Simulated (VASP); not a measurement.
# NbRh (P4/mmm) in VASP: a series of runs, part 2 of 2

VASP 6.6.1. Earlier steps stand in the parts before.

## Step 3: Single point, r2SCAN (strain +0.080 along x and y, -0.080 along z)

The input, POSCAR:

```
NbRh
1.0
    3.0693600000      0.0000000000      0.0000000000
    0.0000000000      3.0693600000      0.0000000000
    0.0000000000      0.0000000000      3.5042800000
Nb Rh
1 1
Direct
    0.0000000000      0.0000000000      0.0000000000
    0.5000000000      0.5000000000      0.5000000000
```

The input, INCAR.step1:

```
PREC     = Accurate       # precision mode
ENCUT    = 520            # plane-wave cutoff, eV
ISMEAR   = 0              # smearing method
SIGMA    = 0.15           # smearing width, eV
LREAL    = F              # projectors in reciprocal space
LASPH    = T              # aspherical terms in the spheres
NELM     = 100            # most SCF steps
NBANDS   = 21             # bands
GGA      = PE             # functional
ALGO     = Normal         # electronic algorithm
EDIFF    = 1E-4           # SCF threshold, eV
LWAVE    = T              # write WAVECAR
LCHARG   = F              # write CHGCAR
```

The input, INCAR.step2:

```
PREC     = Accurate       # precision mode
ENCUT    = 520            # plane-wave cutoff, eV
EDIFF    = 1E-6           # SCF threshold, eV
ISMEAR   = 0              # smearing method
SIGMA    = 0.15           # smearing width, eV
LREAL    = F              # projectors in reciprocal space
LASPH    = T              # aspherical terms in the spheres
NELM     = 100            # most SCF steps
ALGO     = Normal         # electronic algorithm
ISIF     = 2              # what is computed and relaxed
LWAVE    = F              # write WAVECAR
LCHARG   = T              # write CHGCAR
METAGGA  = R2SCAN         # meta-GGA
LMIXTAU  = T            
LELF     = T              # ELF
LVHAR    = T            
NBANDS   = 21             # bands
ISTART   = 1
```

The input, KPOINTS:

```
regular mesh
0
Gamma
  16 16 12
```

Potentials or basis: VASP PAW PBE potentials, release 64 (Nb_sv, Rh_pv).

On the command line:

```bash
$ cat potpaw_PBE.64/Nb_sv/POTCAR potpaw_PBE.64/Rh_pv/POTCAR > POTCAR
$ cp INCAR.step1 INCAR
$ mpirun -np 1 vasp_std > vasp.out
$ cp INCAR.step2 INCAR
$ mpirun -np 1 vasp_std > vasp.out
```

Wall time 5.5 min (1 thread of Intel Xeon 6975P-C (Granite Rapids), shared host); peak memory 0.32 GiB.

It converged, with:

```
Free energy            : -49.5813 eV
Pressure               : -8.1 GPa
Band gap on the k mesh : zero (bands 14 and 15 overlap by 2.89 eV)
```

Stress tensor (GPa, compression positive):
```
-14.01   0.00   0.00
  0.00 -14.01   0.00
  0.00   0.00   3.83
```

Levels at points of the mesh, in eV from the Fermi level:
```
           k point  band 12  band 13  band 14  band 15  band 16  band 17
(0.00, 0.00, 0.00)    -2.75    -1.91    -0.14     1.18     3.42     3.42
(0.50, 0.00, 0.00)    -2.47    -1.90    -1.75    -0.90     0.54     1.12
(0.50, 0.50, 0.00)    -0.49     0.52     1.80     1.80     2.40     3.42
(0.00, 0.00, 0.50)    -2.29    -2.29    -1.52    -0.77     0.75     0.75
(0.50, 0.00, 0.50)    -1.65    -0.09     0.43     0.70     0.99     3.23
(0.50, 0.50, 0.50)    -2.48    -2.48    -1.21    -0.46     3.09     4.29
```

Caveat: the cell differs from its parent crystal (strain +0.080 along x and y, -0.080 along z); the cell stands under tension; the PAW data sets were made with another functional, which shifts forces and pressure a little.

## Step 4: Single point, r2SCAN (strain +0.000 along x and y, +0.080 along z)

The input, POSCAR:

```
NbRh
1.0
    2.8420000000      0.0000000000      0.0000000000
    0.0000000000      2.8420000000      0.0000000000
    0.0000000000      0.0000000000      4.1137200000
Nb Rh
1 1
Direct
    0.0000000000      0.0000000000      0.0000000000
    0.5000000000      0.5000000000      0.5000000000
```

The input, INCAR.step1:

```
ALGO     = Normal         # electronic algorithm
EDIFF    = 1E-4           # SCF threshold, eV
ENCUT    = 520            # plane-wave cutoff, eV
GGA      = PE             # functional
ISMEAR   = 0              # smearing method
LASPH    = True           # aspherical terms in the spheres
LCHARG   = False          # write CHGCAR
LREAL    = False          # projectors in reciprocal space
LWAVE    = True           # write WAVECAR
NBANDS   = 21             # bands
NELM     = 80             # most SCF steps
PREC     = Accurate       # precision mode
SIGMA    = 0.15           # smearing width, eV
```

The input, INCAR.step2:

```
ALGO     = Normal         # electronic algorithm
EDIFF    = 1E-7           # SCF threshold, eV
ENCUT    = 520            # plane-wave cutoff, eV
ISIF     = 2              # what is computed and relaxed
ISMEAR   = 0              # smearing method
ISTART   = 1            
LASPH    = True           # aspherical terms in the spheres
LCHARG   = False          # write CHGCAR
LMIXTAU  = True         
LREAL    = False          # projectors in reciprocal space
LWAVE    = False          # write WAVECAR
METAGGA  = R2SCAN         # meta-GGA
NBANDS   = 21             # bands
NELM     = 80             # most SCF steps
PREC     = Accurate       # precision mode
SIGMA    = 0.15           # smearing width, eV
```

The input, KPOINTS:

```
k-points
0
Gamma
  16 16 12
```

Potentials or basis: VASP PAW PBE potentials, release 64 (Nb_sv, Rh_pv).

On the command line:

```bash
$ cat potpaw_PBE.64/Nb_sv/POTCAR potpaw_PBE.64/Rh_pv/POTCAR > POTCAR
$ cp INCAR.step1 INCAR
$ mpirun -np 1 vasp_std > vasp.out
$ cp INCAR.step2 INCAR
$ mpirun -np 1 vasp_std > vasp.out
```

OUTCAR:

```text
EDIFF = 1E-7
   ENCUT = 520
   ISIF = 2
   ISMEAR = 0
   ISTART = 1
   LASPH = True
   LREAL = False
   METAGGA = R2SCAN
   NELM = 80
   PREC = Accurate

 ion  position               nearest neighbor table
   1  0.000  0.000  0.000-   2 2.88   2 2.88   2 2.88   2 2.88   2 2.88   2 2.88   2 2.88   2 2.88

   2  0.500  0.500  0.500-   1 2.88   1 2.88   1 2.88   1 2.88   1 2.88   1 2.88   1 2.88   1 2.88

  LATTYP: Found a simple tetragonal cell.
 ALAT       =     2.8420000000
 C/A-ratio  =     1.4474736101

  Lattice vectors:

 A1 = (   2.8420000000,   0.0000000000,   0.0000000000)
 A2 = (   0.0000000000,   2.8420000000,   0.0000000000)
 A3 = (   0.0000000000,   0.0000000000,   4.1137200000)

Analysis of symmetry for initial positions (statically):
=====================================================================
 Subroutine PRICEL returns:
 Original cell was already a primitive cell.

 Routine SETGRP: Setting up the symmetry group for a
 simple tetragonal supercell.

 Subroutine GETGRP returns: Found 16 space group operations
 (whereof 16 operations were pure point group operations)
[... 161 lines left out ...]
  free energy    TOTEN  =       -49.75450697 eV

  energy without entropy =      -49.73094599  energy(sigma->0) =      -49.74272648

 E-fermi :  10.7401     XC(G=0): -14.0342

 val. band max:       10.7373037282   @ k =   0.4375   0.3125   0.2500
 cond. band min:      10.7456495927   @ k =   0.3750   0.1250   0.0000
 fundamental gap:      0.0083458645
 Fermi energy:        10.7400625321

 k-point     1 :       0.0000    0.0000    0.0000
  band No.  band energies     occupation
      1     -46.0435      2.00000
      2     -36.8834      2.00000
      3     -36.6345      2.00000
      4     -36.6345      2.00000
      5     -21.3868      2.00000
      6     -20.8008      2.00000
[... 565 lines left out ...]
     20      22.4842      0.00000
     21      24.7016      0.00000

 [... further k-points ...]

------------------------ aborting loop because EDIFF is reached ----------------------------------------

  FORCE on cell =-STRESS in cart. coord.  units (eV):
  Direction    XX          YY          ZZ          XY          YZ          ZX
  --------------------------------------------------------------------------------------
  -------------------------------------------------------------------------------------
  Total       -1.7345335     -1.7345335     -4.3493053      0.0000000      0.0000000     -0.0000000
  in kB      -83.6392996    -83.6392996   -209.7237413      0.0000000      0.0000000     -0.0000000
  external PRESSURE =    -125.6674468 kB  Pullay stress =       0.0000000 kB

 VOLUME and BASIS-vectors are now :
 -----------------------------------------------------------------------------
  energy-cutoff  :      520.00
  volume of cell :       33.23
      direct lattice vectors                 reciprocal lattice vectors
     2.842000000  0.000000000  0.000000000     0.351864884  0.000000000  0.000000000
     0.000000000  2.842000000  0.000000000     0.000000000  0.351864884  0.000000000
     0.000000000  0.000000000  4.113720000     0.000000000  0.000000000  0.243088980

 POSITION                                       TOTAL-FORCE (eV/Angst)
 -----------------------------------------------------------------------------------
      0.00000      0.00000      0.00000         0.000000      0.000000      0.000000
      1.42100      1.42100      2.05686         0.000000      0.000000      0.000000
 -----------------------------------------------------------------------------------
    total drift:                                0.000000      0.000000     -0.000000

  FREE ENERGIE OF THE ION-ELECTRON SYSTEM (eV)
  ---------------------------------------------------
  free  energy   TOTEN  =       -49.7545069736 eV

  energy  without entropy=      -49.7309459944  energy(sigma->0) =      -49.74272648
```

OUTCAR.step1:

```text
EDIFF = 1E-4
   ENCUT = 520
   GGA = PE
   ISMEAR = 0
   LASPH = True
[... 799 lines left out ...]
 -----------------------------------------------------------------------------------
      0.00000      0.00000      0.00000         0.000000      0.000000      0.000000
      1.42100      1.42100      2.05686         0.000000      0.000000      0.000000
 -----------------------------------------------------------------------------------
    total drift:                                0.000000      0.000000     -0.000000

  FREE ENERGIE OF THE ION-ELECTRON SYSTEM (eV)
  ---------------------------------------------------
  free  energy   TOTEN  =       -18.2262862378 eV

  energy  without entropy=      -18.2014030574  energy(sigma->0) =      -18.21384465
```

Wall time 5.3 min (1 thread of Intel Xeon 6975P-C (Granite Rapids), shared host); peak memory 0.33 GiB.

Results:

```
Free energy            : -49.7545 eV
Pressure               : -12.6 GPa
Band gap on the k mesh : zero (bands 14 and 15 overlap by 4.24 eV)
```

Caveat: the cell differs from its parent crystal (strain +0.000 along x and y, +0.080 along z); the cell stands under tension; the PAW data sets were made with another functional, which shifts forces and pressure a little.

## Step 5: The runs side by side

| cell | gap on the mesh (eV) | pressure (GPa) |
| --- | --- | --- |
| a = 2.842, b = 2.842, c = 3.961 Å, 2 atoms | none | -5.2 |
| a = 3.069, b = 3.069, c = 3.504 Å, 2 atoms | none | -8.1 |
| a = 2.842, b = 2.842, c = 4.114 Å, 2 atoms | none | -12.6 |

Alike in all rows: task single point; level r2SCAN; potentials or basis VASP PAW PBE potentials, release 64 (Nb_sv, Rh_pv); no spin polarisation; k mesh 16 × 16 × 12; cutoff (eV) 520; smearing gaussian 0.15 eV.

Caveats: the cell stands under tension; the PAW data sets were made with another functional, which shifts forces and pressure a little.

Absolute energies hang on the potentials; compare differences alone.
